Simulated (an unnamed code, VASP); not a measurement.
# Cross-check of HfO2 (P2_1/c) between VASP and the unnamed code, part 2 of 2

Wanted: the spread between two codes on one cell, functional and k mesh. The cell is taken from a series of runs on this material, whose earlier steps may have relaxed, scaled, displaced or heated it; both programs get it as it stands.

VASP 6.6.1 and the unnamed code.

So far: Set-up; the unnamed code: single point, HSE06 form with 40 % exact exchange.

## (3) VASP: single point, HSE06 form with 40 % exact exchange

Level of this step: HSE06 form with an exact-exchange share of 0.4; plane waves and PAW (Hf_pv, O) (VASP).

The same cell, functional and mesh now go to VASP, with its own data sets.

Lines of VASP's logs that name or quote its potential files are left out.

The run reads the wave functions of an earlier VASP run, which isn't shown here.

Contents of INCAR:

```
SYSTEM = HfO2
PREC = Accurate
ENCUT = 520
EDIFF = 1E-06
NELM = 100
ISMEAR = 0
SIGMA = 0.01
LREAL = .FALSE.
ALGO = Normal
LHFCALC = .TRUE.
AEXX = 0.4
GGA = PE
HFSCREEN = 0.208
LASPH = .TRUE.
NBANDS = 56
PRECFOCK = Fast
LORBIT = 11
LWAVE = .FALSE.
LCHARG = .FALSE.
ISIF = 2
```

Contents of POSCAR:

```
HfO2
1.0
    5.0960629000      0.0000000000     -0.0016499600
    0.0000000000      5.1775298300      0.0000000000
   -0.8781789000      0.0000000000      5.1973374200
Hf O
4 8
Direct
    0.2771600000      0.4570200000      0.7081900000
    0.7228400000      0.9570200000      0.7918100000
    0.7228400000      0.5429800000      0.2918100000
    0.2771600000      0.0429800000      0.2081900000
    0.4471300000      0.7418000000      0.9800200000
    0.5528700000      0.2418000000      0.5199800000
    0.5528700000      0.2582000000      0.0199800000
    0.4471300000      0.7582000000      0.4800200000
    0.0713000000      0.3374700000      0.3407800000
    0.9287000000      0.8374700000      0.1592200000
    0.9287000000      0.6625300000      0.6592200000
    0.0713000000      0.1625300000      0.8407800000
```

Contents of KPOINTS:

```
Automatic mesh
0
Gamma
1 1 1
0 0 0
```

The projector-augmented-wave data sets are Hf_pv and O (PBE family, release 64).

Started as:

```sh
export OMP_NUM_THREADS=4
mpirun -np 1 vasp_gam
```

Numbers of over 12 decimals in the logs are rounded to 6 here.

What it wrote:

```text
[banner, memory and clock lines left out]
running    1 mpi-ranks, on    1 nodes
 distrk:  each k-point on    1 cores,    1 groups
 distr:  one band on    1 cores,    1 groups
 Offloading initialized ...    1 GPUs detected
 POSCAR found type information on POSCAR HfO
 POSCAR found :  2 types and      12 ions
 LDA part: xc-table for (Slater+PW92), standard interpolation
 found WAVECAR, reading the header
 POSCAR, INCAR and KPOINTS ok, starting setup
 FFT: planning ... GRIDC
 FFT: planning ... GRID_SOFT
 FFT: planning ... GRID
 reading WAVECAR
 the WAVECAR file was read successfully
 initial charge from wavefunction
 entering main loop
       N       E                     dE             d eps       ncg     rms          rms(c)
DAV:   1    -0.161717660952E+03   -0.16172E+03   -0.59452E+00   112   0.134E+01    0.608E+00
DAV:   2    -0.161796094154E+03   -0.78433E-01   -0.34974E-01   120   0.278E+00    0.447E+00
DAV:   3    -0.161746495971E+03    0.49598E-01   -0.61724E-02   120   0.128E+00    0.280E+00
DAV:   4    -0.161738611316E+03    0.78847E-02   -0.31618E-02   120   0.784E-01    0.233E+00
DAV:   5    -0.161736729989E+03    0.18813E-02   -0.48291E-03   128   0.325E-01    0.160E+00
DAV:   6    -0.161736010065E+03    0.71992E-03   -0.14901E-03   120   0.180E-01    0.962E-01
DAV:   7    -0.161735901785E+03    0.10828E-03   -0.37135E-04   128   0.948E-02    0.552E-01
DAV:   8    -0.161735868583E+03    0.33202E-04   -0.57241E-05   128   0.424E-02    0.331E-01
DAV:   9    -0.161735861332E+03    0.72509E-05   -0.24322E-05   120   0.217E-02    0.212E-01
DAV:  10    -0.161735861548E+03   -0.21586E-06   -0.51182E-06   112   0.101E-02
   1 F= -.16173586E+03 E0= -.16173586E+03  d E =-.417185E-73
```

Parts of OUTCAR (step 3):

```text
ion  position               nearest neighbor table
   1  0.277  0.457  0.708-  12 2.04  11 2.05   9 2.13   5 2.14   6 2.16   7 2.23   8 2.23   3 3.31
                             4 3.40   4 3.40   2 3.42   2 3.42   3 3.44   3 3.53
   2  0.723  0.957  0.792-  11 2.04  12 2.05  10 2.13   6 2.14   5 2.16   8 2.23   7 2.23   4 3.31
                             3 3.40   3 3.40   1 3.42   1 3.42   4 3.44   4 3.53
   3  0.723  0.543  0.292-  10 2.04   9 2.05  11 2.13   7 2.14   8 2.16   5 2.23   6 2.23   1 3.31
                             2 3.40   2 3.40   4 3.42   4 3.42   1 3.44   1 3.53
   4  0.277  0.043  0.208-   9 2.04  10 2.05  12 2.13   8 2.14   7 2.16   6 2.23   5 2.23   2 3.31
                             1 3.40   1 3.40   3 3.42   3 3.42   2 3.44   2 3.53
   5  0.447  0.742  0.980-   1 2.14   2 2.16   3 2.23   4 2.23
   6  0.553  0.242  0.520-   2 2.14   1 2.16   4 2.23   3 2.23
   7  0.553  0.258  0.020-   3 2.14   4 2.16   1 2.23   2 2.23
   8  0.447  0.758  0.480-   4 2.14   3 2.16   2 2.23   1 2.23
   9  0.071  0.337  0.341-   4 2.04   3 2.05   1 2.13
  10  0.929  0.837  0.159-   3 2.04   4 2.05   2 2.13
  11  0.929  0.663  0.659-   2 2.04   1 2.05   3 2.13
  12  0.071  0.163  0.841-   1 2.04   2 2.05   4 2.13

  LATTYP: Found a simple monoclinic cell.
 ALAT       =     5.0960631671
 B/A-ratio  =     1.0159861957
 C/A-ratio  =     1.0343292054
 COS(beta)  =    -0.1669247659

 Subroutine GETGRP returns: Found  4 space group operations
 (whereof  2 operations were pure point group operations)

The static configuration has the point symmetry S_2 .
 The point group associated with its full space group is C_2h.

 Found      1 irreducible k-points:

   k-points           NKPTS =      1   k-points in BZ     NKDIM =      1   number of bands    NBANDS=     56

   dimension x,y,z NGX =    40 NGY =   40 NGZ =   40
   dimension x,y,z NGXF=    80 NGYF=   80 NGZF=   80

   ENCUT  =  520.0 eV  38.22 Ry    6.18 a.u.   9.48  9.63  9.80*2*pi/ulx,y,z

   NELECT =      88.0000    total number of electrons

 k-points in reciprocal lattice and weights: Automatic mesh
   0.00000000  0.00000000  0.00000000       1.000

  exchange ACFDT corr.  =         0.00000000  see jH, gK, PRB 81, 115126

 average (electrostatic) potential at core
       1 -30.7587       2 -30.7587       3 -30.7587       4 -30.7587       5 -60.4707
       6 -60.4707       7 -60.4707       8 -60.4707       9 -60.0841      10 -60.0841
      11 -60.0841      12 -60.0841

 E-fermi :   1.3887

 k-point     1 :       0.0000    0.0000    0.0000
  band No.  band energies     occupation
    ...
     40       0.1504      2.00000
     41       0.6101      2.00000
     42       0.6907      2.00000
     43       1.0501      2.00000
     44       1.2608      2.00000
     45       8.6596      0.00000
     46       9.4008      0.00000
     47       9.4170      0.00000
     48       9.7851      0.00000
     49      10.0153      0.00000
    ...

  Total       -9.0225283     -4.9775322     -2.7962112      0.0000000      0.0000000     -1.7768316
  in kB     -105.4203113    -58.1580882    -32.6712694      0.0000000      0.0000000    -20.7607148
  external PRESSURE =     -65.4165563 kB  Pullay stress =       0.0000000 kB

  energy-cutoff  :      520.00
  volume of cell :      137.12
      direct lattice vectors                 reciprocal lattice vectors
     5.096062900  0.000000000 -0.001649960     0.196240653 -0.000000000  0.033158209
     0.000000000  5.177529830  0.000000000    -0.000000000  0.193142296 -0.000000000
    -0.878178900  0.000000000  5.197337420     0.000062299 -0.000000000  0.192416737

 POSITION                                       TOTAL-FORCE (eV/Angst)
 -----------------------------------------------------------------------------------
      0.79051      2.36623      3.68025         0.193488      0.111039      0.047811
      2.98829      4.95500      4.11411        -0.193488      0.111039     -0.047811
      3.42738      2.81130      1.51544        -0.193488     -0.111039     -0.047811
      1.22960      0.22253      1.08158         0.193488     -0.111039      0.047811
      1.41797      3.84069      5.09276         0.091450     -0.160900     -0.328742
      2.36082      1.25193      2.70160        -0.091450     -0.160900      0.328742
      2.79991      1.33684      0.10293        -0.091450      0.160900      0.328742
      1.85706      3.92560      2.49409         0.091450      0.160900     -0.328742
      0.06408      1.74726      1.77103         0.127805      0.504427      0.029131
      4.59289      4.33603      0.82599        -0.127805      0.504427     -0.029131
      4.15380      3.43027      3.42466        -0.127805     -0.504427     -0.029131
     -0.37501      0.84150      4.36970         0.127805     -0.504427      0.029131
 -----------------------------------------------------------------------------------
    total drift:                               -0.000000     -0.000000      0.000005

  FREE ENERGIE OF THE ION-ELECTRON SYSTEM (eV)
  ---------------------------------------------------
  free  energy   TOTEN  =      -161.7358615476 eV

  energy  without entropy=     -161.7358615476  energy(sigma->0) =     -161.73586155

 total charge
# of ion       s       p       d       tot
------------------------------------------
    1        0.317   6.673   1.379   8.368
    2        0.317   6.673   1.379   8.368
    3        0.317   6.673   1.379   8.368
    4        0.317   6.673   1.379   8.368
    5        1.553   3.628   0.000   5.181
    6        1.553   3.628   0.000   5.181
    7        1.553   3.628   0.000   5.181
    8        1.553   3.628   0.000   5.181
    9        1.564   3.617   0.000   5.182
   10        1.564   3.617   0.000   5.182
   11        1.564   3.617   0.000   5.182
   12        1.564   3.617   0.000   5.182
--------------------------------------------------
tot         13.737  55.672   5.514  74.923
```

Harder data sets than Hf_pv exist (the GW ones), and pressures, volumes and forces can shift noticeably with them.

## (4) Comparison

Known differences besides the potentials themselves: exact exchange at q = 0 is treated differently, which shows on coarse meshes; VASP keeps PBE cores, the unnamed code makes them for the functional; fixed occupations in the unnamed code, narrow Gaussian smearing in VASP; the data sets hold 152 valence electrons in the unnamed code (on its PAW soft_1 files) and 88 in VASP; the cutoff is 420 eV in the unnamed code and 520 eV in VASP; VASP takes a coarser grid for exact exchange (PRECFOCK = Fast). Total energies have different zeros and are not compared.

Both answers:

| quantity | unnamed code | VASP | difference |
| --- | --- | --- | --- |
| gap on the k mesh (eV) | 7.307 | 7.399 | -0.091 |

A gap on the mesh is an upper bound, since the band edges may lie between its points; neither run holds spin-orbit coupling, which can move the band edges of a compound of Hf.

## (5) Summary of results

| Quantity | Value |
| --- | --- |
| difference in gap on the k mesh (single point, HSE06 form with 40 % exact exchange) | -0.091 eV |

**Reading.** The difference in gap on the k mesh is -0.091 eV (single point, HSE06 form with 40 % exact exchange), beyond the 0.08 eV picked in this series as the mark of a large difference. The data sets hold unlike numbers of valence electrons (152 in the unnamed code and 88 in VASP), so part of the differences may come from the potentials. What causes the difference of the single point, HSE06 form with 40 % exact exchange pair stays open here. How closely two codes agree says nothing of how well the functional describes the real material.

[Lines on the potential files, build, host, timing and source positions are cut from VASP's logs without a mark.]

[Logs are printed without paths, hosts, clocks, repeated set-up lines and the standing remarks that a program may print on its own settings, such as how far it seeks lower states.]

[Hosts, paths, dates, database ids (printed as entryN), source tags and the programs' standing remarks are cut or masked in the printed files.]

[VASP runs that did not converge can be left out without a line of their own.]
